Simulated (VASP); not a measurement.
# LaMg3 (Pm-3m) in VASP: a series of runs

The runs below take LaMg3 through single point, with PBEsol.

Everything below comes from runs of VASP 6.6.1. Logs are shortened: lines on timing, memory, paths and dates and some standing lists are left out, and cuts for length are marked.

## Step 1: The cell of the first run

The structure is cubic, space group Pm-3m (No. 221). The conventional cell has a = 4.660 Å, b = 4.660 Å, c = 4.660 Å, α = 90.00°, β = 90.00°, γ = 90.00°. Within 4.3 Å of La (site symmetry m-3m) lie 12 Mg at 3.29 Å. Mg (site symmetry 4/mmm) has 4 La at 3.29 Å and 8 Mg at 3.29 Å within 4.3 Å.

## Step 2: Single point, PBEsol

File INCAR:

```
SYSTEM = LaMg3
PREC     = Accurate       ! precision mode
ENCUT    = 520            ! plane-wave cutoff, eV
EDIFF    = 1E-6           ! SCF threshold, eV
ISMEAR   = 1              ! smearing method
SIGMA    = 0.1            ! smearing width, eV
LREAL    = .False.        ! projectors in reciprocal space
LASPH    = .True.         ! aspherical terms in the spheres
NELM     = 60             ! most SCF steps
ALGO     = Normal         ! electronic algorithm
ISIF     = 2              ! what is computed and relaxed
LWAVE    = .False.        ! write WAVECAR
LCHARG   = .True.         ! write CHGCAR
GGA      = PS             ! functional
LELF     = .True.         ! ELF
LVHAR    = .True.       
NBANDS   = 16             ! bands
```

File KPOINTS:

```
Automatic mesh
0
Gamma
  5 5 5
  0 0 0
```

File POSCAR:

```
LaMg3
1.0
    4.6597539683      0.0000000000      0.0000000000
    0.0000000000      4.6597539683      0.0000000000
    0.0000000000      0.0000000000      4.6597539683
La Mg
1 3
Direct
    0.0000000000      0.0000000000      0.0000000000
    0.5000000000      0.5000000000      0.0000000000
    0.5000000000      0.0000000000      0.5000000000
    0.0000000000      0.5000000000      0.5000000000
```

Potentials or basis: VASP PAW PBE potentials, release 64 (La, Mg).

Launch:

```console
cat potpaw_PBE.64/La/POTCAR potpaw_PBE.64/Mg/POTCAR > POTCAR
mpirun -np 1 vasp_std > vasp.out
```

OUTCAR:

```text
SYSTEM = LaMg3
   PREC = Accurate
   ENCUT = 520
   EDIFF = 1E-6
   ISMEAR = 1
   LREAL = .False.
   LASPH = .True.
   NELM = 60
   ISIF = 2
   GGA = PS

 ion  position               nearest neighbor table
   1  0.000  0.000  0.000-   2 3.29   3 3.29   4 3.29   3 3.29   4 3.29   2 3.29   4 3.29   4 3.29
                             2 3.29   3 3.29   3 3.29   2 3.29
   2  0.500  0.500  0.000-   1 3.29   3 3.29   4 3.29   3 3.29   4 3.29   1 3.29   3 3.29   3 3.29
                             1 3.29   4 3.29   4 3.29   1 3.29
   3  0.500  0.000  0.500-   1 3.29   2 3.29   4 3.29   1 3.29   2 3.29   2 3.29   4 3.29   2 3.29
                             1 3.29   4 3.29   1 3.29   4 3.29
   4  0.000  0.500  0.500-   1 3.29   2 3.29   3 3.29   1 3.29   2 3.29   1 3.29   3 3.29   1 3.29
                             2 3.29   3 3.29   2 3.29   3 3.29

  LATTYP: Found a simple cubic cell.
 ALAT       =     4.6597539683

  Lattice vectors:

 A1 = (   4.6597539683,   0.0000000000,   0.0000000000)
 A2 = (   0.0000000000,   4.6597539683,   0.0000000000)
 A3 = (   0.0000000000,   0.0000000000,   4.6597539683)

Analysis of symmetry for initial positions (statically):
=====================================================================
 Subroutine PRICEL returns:
 Original cell was already a primitive cell.

 Routine SETGRP: Setting up the symmetry group for a
 simple cubic supercell.

 Subroutine GETGRP returns: Found 48 space group operations
 (whereof 48 operations were pure point group operations)
 out of a pool of 48 trial point group operations.

The static configuration has the point symmetry O_h .

Analysis of symmetry for dynamics (positions and initial velocities):
=====================================================================
 Subroutine PRICEL returns:
 Original cell was already a primitive cell.

 Routine SETGRP: Setting up the symmetry group for a
 simple cubic supercell.

 Subroutine GETGRP returns: Found 48 space group operations
 (whereof 48 operations were pure point group operations)
 out of a pool of 48 trial point group operations.

The dynamic configuration has the point symmetry O_h .

 Subroutine INISYM returns: Found 48 space group operations
 (whereof 48 operations are pure point group operations),
 and found     1 'primitive' translations

----------------------------------------------------------------------------------------

                                     Primitive cell

  volume of cell :     101.1787

  direct lattice vectors                    reciprocal lattice vectors
     4.659753968  0.000000000  0.000000000     0.214603605  0.000000000  0.000000000
     0.000000000  4.659753968  0.000000000     0.000000000  0.214603605  0.000000000
     0.000000000  0.000000000  4.659753968     0.000000000  0.000000000  0.214603605

  length of vectors
     4.659753968  4.659753968  4.659753968     0.214603605  0.214603605  0.214603605

  position of ions in fractional coordinates (direct lattice)
     0.000000000  0.000000000  0.000000000
     0.500000000  0.500000000  0.000000000
     0.500000000  0.000000000  0.500000000
     0.000000000  0.500000000  0.500000000

  ion indices of the primitive-cell ions
   primitive index   ion index
                 1           1
                 2           2
                 3           3
                 4           4

----------------------------------------------------------------------------------------

 KPOINTS: Automatic mesh

Automatic generation of k-mesh.
 Grid dimensions read from file:
 generate k-points for:    5    5    5

 Generating k-lattice:

  Cartesian coordinates                     Fractional coordinates (reciprocal lattice)
     0.042920721  0.000000000  0.000000000     0.200000000  0.000000000  0.000000000
     0.000000000  0.042920721  0.000000000     0.000000000  0.200000000  0.000000000
     0.000000000  0.000000000  0.042920721     0.000000000  0.000000000  0.200000000

  Length of vectors
     0.042920721  0.042920721  0.042920721

  Shift w.r.t. Gamma in fractional coordinates (k-lattice)
     0.000000000  0.000000000  0.000000000

 Subroutine IBZKPT returns following result:
 ===========================================

 Found     10 irreducible k-points:

 Following reciprocal coordinates:
            Coordinates               Weight
  0.000000  0.000000  0.000000      1.000000
  0.200000  0.000000  0.000000      6.000000
  0.400000  0.000000  0.000000      6.000000
  0.200000  0.200000  0.000000     12.000000
  0.400000  0.200000  0.000000     24.000000
  0.400000  0.400000  0.000000     12.000000
  0.200000  0.200000  0.200000      8.000000
  0.400000  0.200000  0.200000     24.000000
  0.400000  0.400000  0.200000     24.000000
  0.400000  0.400000  0.400000      8.000000
   k-points           NKPTS =     10   k-points in BZ     NKDIM =     10   number of bands    NBANDS=     16
   number of dos      NEDOS =    301   number of ions     NIONS =      4
   total plane-waves  NPLWV =  46656
   dimension x,y,z NGX =    36 NGY =   36 NGZ =   36
   dimension x,y,z NGXF=    72 NGYF=   72 NGZF=   72
   ions per type =               1   3
   NGX,Y,Z   is equivalent  to a cutoff of  12.84, 12.84, 12.84 a.u.
   NGXF,Y,Z  is equivalent  to a cutoff of  25.69, 25.69, 25.69 a.u.
 SYSTEM =  LaMg3
   PREC   = accura    normal or accurate (medium, high low for compatibility)
   ISTART =      0    job   : 0-new  1-cont  2-samecut
   ICHARG =      2    charge: 1-file 2-atom 10-const
   ISPIN  =      1    spin polarized calculation?
   LNONCOLLINEAR =      F non collinear calculations
   LSORBIT =      F    spin-orbit coupling
   LASPH  =      T    aspherical Exc in radial PAW
   ENCUT  =  520.0 eV  38.22 Ry    6.18 a.u.   8.66  8.66  8.66*2*pi/ulx,y,z
   NELM   =     60;   NELMIN=  2; NELMDL= -5     # of ELM steps
   EDIFF  = 0.1E-05   stopping-criterion for ELM
   LREAL  =      F    real-space projection
   EDIFFG = 0.1E-04   stopping-criterion for IOM
   NSW    =      0    number of steps for IOM
   IBRION =     -1    ionic relax: 0-MD 1-quasi-New 2-CG
   NFREE  =      0    steps in history (QN), initial steepest desc. (CG)
   ISIF   =      2    stress and relaxation
   ISYM   =      2    0-nonsym 1-usesym 2-fastsym
   POTIM  = 0.5000    time-step for ionic-motion
   TEBEG  =    0.0;   TEEND  =   0.0 temperature during run
   PSTRESS=    0.0 pullay stress
   NELECT =      17.0000    total number of electrons
   NUPDOWN=      -1.0000    fix difference up-down
   EMIN   =  10.00;   EMAX   =-10.00  energy-range for DOS
   EFERMI =   0.00;   METHOD = LEGACY
   ISMEAR =     1;   SIGMA  =   0.10  broadening in eV -4-tet -1-fermi 0-gaus
   EFERMI_NEDOS =   21; number of points for ismear=-14 and -15
   IALGO  =     38    algorithm
   IMIX   =      4    mixing-type and parameters
     AMIX     =   0.40;   BMIX     =  1.00
     AMIX_MAG =   1.60;   BMIX_MAG =  1.00
  volume/ion in A,a.u.               =      25.29       170.70
  Fermi-wavevector in a.u.,A,eV,Ry     =   0.903361  1.707105 11.103193  0.816062
  Thomas-Fermi vector in A             =   2.026677
   LORBIT       =      0    0 simple, 1 ext, 2 COOP (PROOUT), +10 PAW based schemes
   GGA     = PS    functional components
   LHFCALC =     F    Hartree Fock is set to
   AEXX    =    0.0000 exact exchange contribution
   IVDW    =     0    specifies the selected vdW correction
   LEPSILON=     F    determine dielectric tensor
   LRPA    =     F    only Hartree local field effects (RPA)
 non-spin polarized calculation
 Methfessel and Paxton  Order N= 1 SIGMA  =   0.10
  energy-cutoff  :      520.00
  volume of cell :      101.18
 maximum number of plane-waves:      2777
 NGX is ok and might be reduce to    36
   NGX = 17   NGY = 17   NGZ = 17

 number of electron      17.0000002 magnetization

 Free energy of the ion-electron system (eV)
  ---------------------------------------------------
  ext. energy  EPLUGINS =         0.00000000
  ---------------------------------------------------
  free energy    TOTEN  =       -10.57905411 eV

  energy without entropy =      -10.57245321  energy(sigma->0) =      -10.57685381

 E-fermi :   4.3983     XC(G=0):  -9.0900

 val. band max:        4.3602224077   @ k =   0.4000   0.4000   0.2000
 cond. band min:       4.3986296707   @ k =   0.4000   0.2000   0.0000
 fundamental gap:      0.0384072630
 Fermi energy:         4.3983253018

 k-point     1 :       0.0000    0.0000    0.0000
  band No.  band energies     occupation
      1     -28.0580      2.00000
      2     -11.7867      2.00000
      3     -11.7867      2.00000
      4     -11.7867      2.00000
      5      -1.3364      2.00000
      6       3.1492      2.00000
[... 8 lines left out ...]
     15       6.3790     -0.00000
     16       6.3790     -0.00000

 k-point     2 :       0.2000    0.0000    0.0000
  band No.  band energies     occupation
      1     -28.0562      2.00000
      2     -11.8375      2.00000
      3     -11.7827      2.00000
      4     -11.7827      2.00000
      5      -0.9920      2.00000
      6       2.6778      2.00000
[... 8 lines left out ...]
     15       6.6295      0.00000
     16       6.6295      0.00000

 k-point     3 :       0.4000    0.0000    0.0000
  band No.  band energies     occupation
      1     -28.0533      2.00000
      2     -11.9175      2.00000
      3     -11.7762      2.00000
      4     -11.7762      2.00000
      5      -0.0506      2.00000
      6       1.2972      2.00000
[... 8 lines left out ...]
     15       6.6145      0.00000
     16       6.6906      0.00000
[... 96 lines left out ...]
 k-point     9 :       0.4000    0.4000    0.2000
  band No.  band energies     occupation
      1     -28.0473      2.00000
      2     -11.8921      2.00000
      3     -11.8900      2.00000
      4     -11.8100      2.00000
      5       0.9169      2.00000
      6       2.2038      2.00000
[... 8 lines left out ...]
     15       6.6473      0.00000
     16       6.6504      0.00000

 k-point    10 :       0.4000    0.4000    0.4000
  band No.  band energies     occupation
      1     -28.0448      2.00000
      2     -11.8816      2.00000
      3     -11.8788      2.00000
      4     -11.8788      2.00000
      5       1.4428      2.00000
      6       2.2283      2.00000
[... 8 lines left out ...]
     15       6.6730      0.00000
     16       6.6780      0.00000

------------------------ aborting loop because EDIFF is reached ----------------------------------------

  FORCE on cell =-STRESS in cart. coord.  units (eV):
  Direction    XX          YY          ZZ          XY          YZ          ZX
  --------------------------------------------------------------------------------------
  -------------------------------------------------------------------------------------
  Total        1.8934082      1.8934082      1.8934082      0.0000000      0.0000000      0.0000000
  in kB       29.9823634     29.9823634     29.9823634      0.0000000      0.0000000      0.0000000
  external PRESSURE =      29.9823634 kB  Pullay stress =       0.0000000 kB

 VOLUME and BASIS-vectors are now :
 -----------------------------------------------------------------------------
  energy-cutoff  :      520.00
  volume of cell :      101.18
      direct lattice vectors                 reciprocal lattice vectors
     4.659753968  0.000000000  0.000000000     0.214603605  0.000000000  0.000000000
     0.000000000  4.659753968  0.000000000     0.000000000  0.214603605  0.000000000
     0.000000000  0.000000000  4.659753968     0.000000000  0.000000000  0.214603605

 POSITION                                       TOTAL-FORCE (eV/Angst)
 -----------------------------------------------------------------------------------
      0.00000      0.00000      0.00000         0.000000      0.000000      0.000000
      2.32988      2.32988      0.00000         0.000000      0.000000      0.000000
      2.32988      0.00000      2.32988         0.000000      0.000000      0.000000
      0.00000      2.32988      2.32988         0.000000      0.000000      0.000000
 -----------------------------------------------------------------------------------
    total drift:                               -0.000000     -0.000000     -0.000000

  FREE ENERGIE OF THE ION-ELECTRON SYSTEM (eV)
  ---------------------------------------------------
  free  energy   TOTEN  =       -10.5790541065 eV

  energy  without entropy=      -10.5724532113  energy(sigma->0) =      -10.57685381
```

Run time: 37 s. Hardware: 1 thread of AMD EPYC 7R13, shared host; peak memory 0.18 GiB.

Results:

```yaml
Free_energy: -10.5791 eV
Pressure: 3.0 GPa
```

Caveat: the PAW data sets were made with another functional, which shifts forces and pressure a little; spin-orbit coupling is left out, which moves the levels of the heavy elements.

## Step 3: Single point, PBEsol

This run uses another cell than the first one, of 26.00 Å³/atom, 1.028 times its volume.

File INCAR:

```
  ALGO = Normal
  EDIFF = 1E-7
  ENCUT = 520
  GGA = PS
  ISIF = 2
  ISMEAR = 1
  LASPH = T
  LCHARG = T
  LELF = T
  LREAL = F
  LVHAR = T
  LWAVE = F
  NBANDS = 16
  NELM = 100
  PREC = Accurate
  SIGMA = 0.1
```

File KPOINTS:

```
k-points
0
Gamma
  5 5 5
```

File POSCAR:

```
LaMg3
1.0
    4.7025063928      0.0000000000      0.0000000000
    0.0000000000      4.7025063928      0.0000000000
    0.0000000000      0.0000000000      4.7025063928
La Mg
1 3
Direct
    0.0000000000      0.0000000000      0.0000000000
    0.5000000000      0.5000000000      0.0000000000
    0.5000000000      0.0000000000      0.5000000000
    0.0000000000      0.5000000000      0.5000000000
```

Potentials or basis: VASP PAW PBE potentials, release 64 (La, Mg).

Launch:

```console
cat potpaw_PBE.64/La/POTCAR potpaw_PBE.64/Mg/POTCAR > POTCAR
mpirun -np 1 vasp_std > vasp.out
```

Run time: 49 s. Hardware: 1 thread of AMD EPYC 7R13, shared host; peak memory 0.18 GiB.

Results (log left out):

- Free energy: -10.6208 eV
- Pressure: 1.8 GPa

Levels at points of the mesh, in eV from the Fermi level:
```csv
k point,band 6,band 7,band 8,band 9,band 10,band 11
"(0.00, 0.00, 0.00)",-1.21,-1.21,0.75,0.75,0.75,1.84
```

Caveat: the PAW data sets were made with another functional, which shifts forces and pressure a little; spin-orbit coupling is left out, which moves the levels of the heavy elements.

## Step 4: Single point, PBEsol

This run uses another cell than the first one, of 26.70 Å³/atom, 1.056 times its volume.

File INCAR:

```
PREC     = Accurate       # precision mode
ENCUT    = 520            # plane-wave cutoff, eV
EDIFF    = 1E-6           # SCF threshold, eV
ISMEAR   = 1              # smearing method
SIGMA    = 0.1            # smearing width, eV
LREAL    = False          # projectors in reciprocal space
LASPH    = True           # aspherical terms in the spheres
NELM     = 60             # most SCF steps
ALGO     = Normal         # electronic algorithm
ISIF     = 2              # what is computed and relaxed
LWAVE    = False          # write WAVECAR
LCHARG   = False          # write CHGCAR
GGA      = PS             # functional
NBANDS   = 16             # bands
```

File KPOINTS:

```
regular mesh
0
Gamma
  5 5 5
```

File POSCAR:

```
LaMg3
1.0
    4.7444952787      0.0000000000      0.0000000000
    0.0000000000      4.7444952787      0.0000000000
    0.0000000000      0.0000000000      4.7444952787
La Mg
1 3
Direct
    0.0000000000      0.0000000000      0.0000000000
    0.5000000000      0.5000000000      0.0000000000
    0.5000000000      0.0000000000      0.5000000000
    0.0000000000      0.5000000000      0.5000000000
```

Launch:

```console
cat potpaw_PBE.64/La/POTCAR potpaw_PBE.64/Mg/POTCAR > POTCAR
mpirun -np 1 vasp_std > vasp.out
```

It took 41 s on 1 thread of AMD EPYC 7R13, shared host; peak memory 0.18 GiB.

It converged, with:

- Free energy: -10.6421 eV
- Pressure: 0.7 GPa

Levels at points of the mesh, in eV from the Fermi level:
```
           k point  band 5  band 6  band 7  band 8  band 9  band 10  band 11  band 12
(0.00, 0.00, 0.00)   -5.60   -1.19   -1.19    0.72    0.72     0.72     1.81     1.81
```

Caveat: the PAW data sets were made with another functional, which shifts forces and pressure a little; spin-orbit coupling is left out, which moves the levels of the heavy elements.

## Step 5: Single point, PBEsol

This run uses another cell than the first one, of 27.40 Å³/atom, 1.083 times its volume.

File INCAR:

```
PREC = Accurate ; ENCUT = 520
EDIFF = 1E-7 ; ISMEAR = 1
SIGMA = 0.1 ; LREAL = False
LASPH = True ; NELM = 80
ALGO = Normal ; ISIF = 2
LWAVE = False ; LCHARG = False
GGA = PS ; NBANDS = 16
```

File KPOINTS:

```
Automatic mesh
0
Gamma
  5 5 5
```

File POSCAR:

```
LaMg3
1.0
    4.7857538303      0.0000000000      0.0000000000
    0.0000000000      4.7857538303      0.0000000000
    0.0000000000      0.0000000000      4.7857538303
La Mg
1 3
Direct
    0.0000000000      0.0000000000      0.0000000000
    0.5000000000      0.5000000000      0.0000000000
    0.5000000000      0.0000000000      0.5000000000
    0.0000000000      0.5000000000      0.5000000000
```

Launch:

```console
cat potpaw_PBE.64/La/POTCAR potpaw_PBE.64/Mg/POTCAR > POTCAR
mpirun -np 1 vasp_std > vasp.out
```

It took 49 s on 1 thread of AMD EPYC 7R13, shared host; peak memory 0.19 GiB.

The run converged. Its results:

- Free energy: -10.6451 eV
- Pressure: -0.3 GPa

Levels at points of the mesh, in eV from the Fermi level:
| k point | band 5 | band 6 | band 7 | band 8 | band 9 | band 10 | band 11 | band 12 |
| --- | --- | --- | --- | --- | --- | --- | --- | --- |
| (0.00, 0.00, 0.00) | -5.53 | -1.16 | -1.16 | 0.69 | 0.69 | 0.69 | 1.78 | 1.78 |

Caveat: the PAW data sets were made with another functional, which shifts forces and pressure a little; spin-orbit coupling is left out, which moves the levels of the heavy elements.

## Step 6: Overview

```csv
cell,gap on the mesh (eV),pressure (GPa)
"a = 4.660 Å, 4 atoms",none,3.0
"a = 4.703 Å, 4 atoms",none,1.8
"a = 4.744 Å, 4 atoms",none,0.7
"a = 4.786 Å, 4 atoms",none,-0.3
```

Alike in all rows: task single point; level PBEsol; potentials or basis VASP PAW PBE potentials, release 64 (La, Mg); no spin polarisation; k mesh 5 × 5 × 5; cutoff (eV) 520; smearing methfessel-paxton 0.1 eV.

Caveats: the PAW data sets were made with another functional, which shifts forces and pressure a little; spin-orbit coupling is left out, which moves the levels of the heavy elements.

Total energies depend on the potentials used, so only differences within one code and one set of settings carry meaning.
